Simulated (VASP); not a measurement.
## GaIr: single point with PBEsol

GaIr:

```
Ga Ir
1.0
     3.00400   -0.03004   -0.03004
    -0.03004    3.00400   -0.03004
    -0.03004   -0.03004    3.00400
Ga Ir
1 1
Cartesian
  0.0000 0.0000 0.0000
  1.4720 1.4720 1.4720
```

This cell differs from its parent crystal: equal xy, yz and zx shear strains of -2 %.

```yaml
Program: VASP 6.6.1
Task: single point
Functional: PBEsol
Potentials_or_basis: VASP PAW PBE potentials, release 64 (Ga_d, Ir)
Cutoff: 520 eV
k_mesh: 12 × 12 × 12
Occupations: fermi-dirac, width 0.05 eV
Spin: no spin polarisation
Dipole_correction: no
Further_INCAR_settings: ALGO = Normal; EDIFF = 1e-07; NBANDS = 18
```

The pressure is 5.0 GPa and the band gap on the k mesh is zero (bands 11 and 12 overlap by 0.81 eV).

Stress tensor (GPa, compression positive):
```
4.98 1.90 1.90
1.90 4.98 1.90
1.90 1.90 4.98
```

Levels at points of the mesh, in eV from the Fermi level:
```tsv
k point	band 8	band 9	band 10	band 11	band 12	band 13	band 14	band 15
(0.00, 0.00, 0.00)	-5.31	-1.58	-1.49	-1.49	3.72	3.82	3.82	9.44
(0.50, 0.00, 0.00)	-4.99	-3.84	-3.65	-1.48	0.22	8.69	10.85	10.92
(0.50, 0.50, 0.00)	-3.70	-3.43	-2.72	-2.71	-0.22	2.82	3.62	8.33
(0.50, 0.50, 0.50)	-6.82	-1.73	-0.12	-0.12	3.27	3.27	3.81	6.22
```

It took 54 s on 1 thread of Intel(R) Xeon(R) 6975P-C (Granite Rapids), on a shared host, peak memory 0.21 GiB.

Caveat: the cell differs from its parent crystal (equal xy, yz and zx shear strains of -2 %); the cell stands under pressure; the PAW data sets were made with another functional, which shifts forces and pressure a little; spin-orbit coupling is left out, which moves the levels of the heavy elements.
